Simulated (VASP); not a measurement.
A calculation with VASP 6.6.1 of MgNiH (ASE script, structure from a P1 CIF):

Contents of run.py:

```python
from ase.calculators.vasp import Vasp
from ase.dft.bandgap import bandgap
from ase.io import read

atoms = read('MgNiH.cif')
atoms.set_initial_magnetic_moments([1.0, 0.0, 0.0])
calc = Vasp(
    directory='calc',
    xc='lda',
    pp='LDA',
    setups={'base': 'minimal', 'Ni': '_GW', 'Mg': '_GW', 'H': '_GW'},
    prec='Accurate',
    encut=550,
    ediff=1e-06,
    ismear=0,
    sigma=0.1,
    lreal=False,
    lasph=True,
    nelm=100,
    algo='Normal',
    isif=2,
    lwave=False,
    lcharg=False,
    ispin=2,
    lorbit=11,
    lmaxmix=4,
    kpts=[9, 9, 8],
    gamma=True,
    nbands=18,
)
atoms.calc = calc

print('energy (eV):', atoms.get_potential_energy())
print('free energy (eV):', atoms.get_potential_energy(force_consistent=True))
print('forces (eV/A):')
print(atoms.get_forces())
print('stress (eV/A^3, Voigt):', atoms.get_stress())
print('Fermi level (eV):', calc.get_fermi_level())
print('moment (muB):', atoms.get_magnetic_moment())
print('site moments (muB):', atoms.get_magnetic_moments())
gap, top, bottom = bandgap(calc)
print('band gap (eV):', gap, 'from (spin, k, band)', top, 'to', bottom)
```

The input MgNiH.cif:

```cif
data_MgNiH
_cell_length_a 3.08811700
_cell_length_b 3.08811700
_cell_length_c 3.25702400
_cell_angle_alpha 90.00000000
_cell_angle_beta 90.00000000
_cell_angle_gamma 90.00000000
_space_group_name_H-M_alt 'P1'
_space_group_name_Hall 'P 1'
_space_group_IT_number 1
loop_
_space_group_symop_operation_xyz
'x,y,z'
loop_
_atom_site_label
_atom_site_type_symbol
_atom_site_symmetry_multiplicity
_atom_site_Wyckoff_symbol
_atom_site_fract_x
_atom_site_fract_y
_atom_site_fract_z
_atom_site_occupancy
Ni1 Ni 1 a 0.5000000000 0.5000000000 0.5000000000 1
Mg1 Mg 1 a 0.0000000000 0.0000000000 0.0000000000 1
H1 H 1 a 0.5000000000 0.5000000000 0.0000000000 1
```

Potentials or basis: VASP PAW LDA potentials, release 64 (Ni_GW, Mg_GW, H_GW).

Launch:

```console
$ python run.py
```

The cell comes from a database or a generator and needn't be the stable form of this composition.

Task: Write the same calculation in another form: native input, structure from a POSCAR.

Result: As run:

INCAR

```
  PREC = Accurate
  ENCUT = 550
  EDIFF = 1E-7
  ISMEAR = 0
  SIGMA = 0.1
  LREAL = False
  LASPH = True
  NELM = 150
  ALGO = Normal
  ISIF = 2
  LWAVE = False
  LCHARG = False
  ISPIN = 2
  MAGMOM = 1 0 0
  LORBIT = 11
  LMAXMIX = 4
  GGA = CA
  NBANDS = 18
```

Contents of KPOINTS:

```
regular mesh
0
Gamma
  9 9 8
```

POSCAR

```
MgNiH
1.0
    3.0881170000      0.0000000000      0.0000000000
    0.0000000000      3.0881170000      0.0000000000
    0.0000000000      0.0000000000      3.2570240000
Ni Mg H
1 1 1
Cartesian
    1.5440585000      1.5440585000      1.6285120000
    0.0000000000      0.0000000000      0.0000000000
    1.5440585000      1.5440585000      0.0000000000
```

Potentials or basis: VASP PAW LDA potentials, release 64 (Ni_GW, Mg_GW, H_GW).

The run is started by

```sh
$ cat potpaw_LDA.64/Ni_GW/POTCAR potpaw_LDA.64/Mg_GW/POTCAR potpaw_LDA.64/H_GW/POTCAR > POTCAR
$ mpirun -np 1 vasp_std > vasp.out
```

Both were run:

|  | ASE script, structure from a P1 CIF | native input, structure from a POSCAR |
| --- | --- | --- |
| Pressure | -7.2 GPa | -7.3 GPa |
| Band gap on the k mesh | none (metal or under the smearing width) | none (metal or under the smearing width) |
| Net moment | 0.00 μB per cell | 0.00 μB per cell |
| Valence electrons inside the program's atomic spheres | Ni 9.30; Mg 0.39; H 0.57 | Ni 9.30; Mg 0.39; H 0.57 |

Keys that steer only the numerical path or the files written may differ.

Two timed runs behind this (LDA single point; inputs of 3 atoms) took 39 s of wall time each, on one MPI rank of Intel Xeon Platinum 8559C (Emerald Rapids). The hosts were shared, so the times are rough.
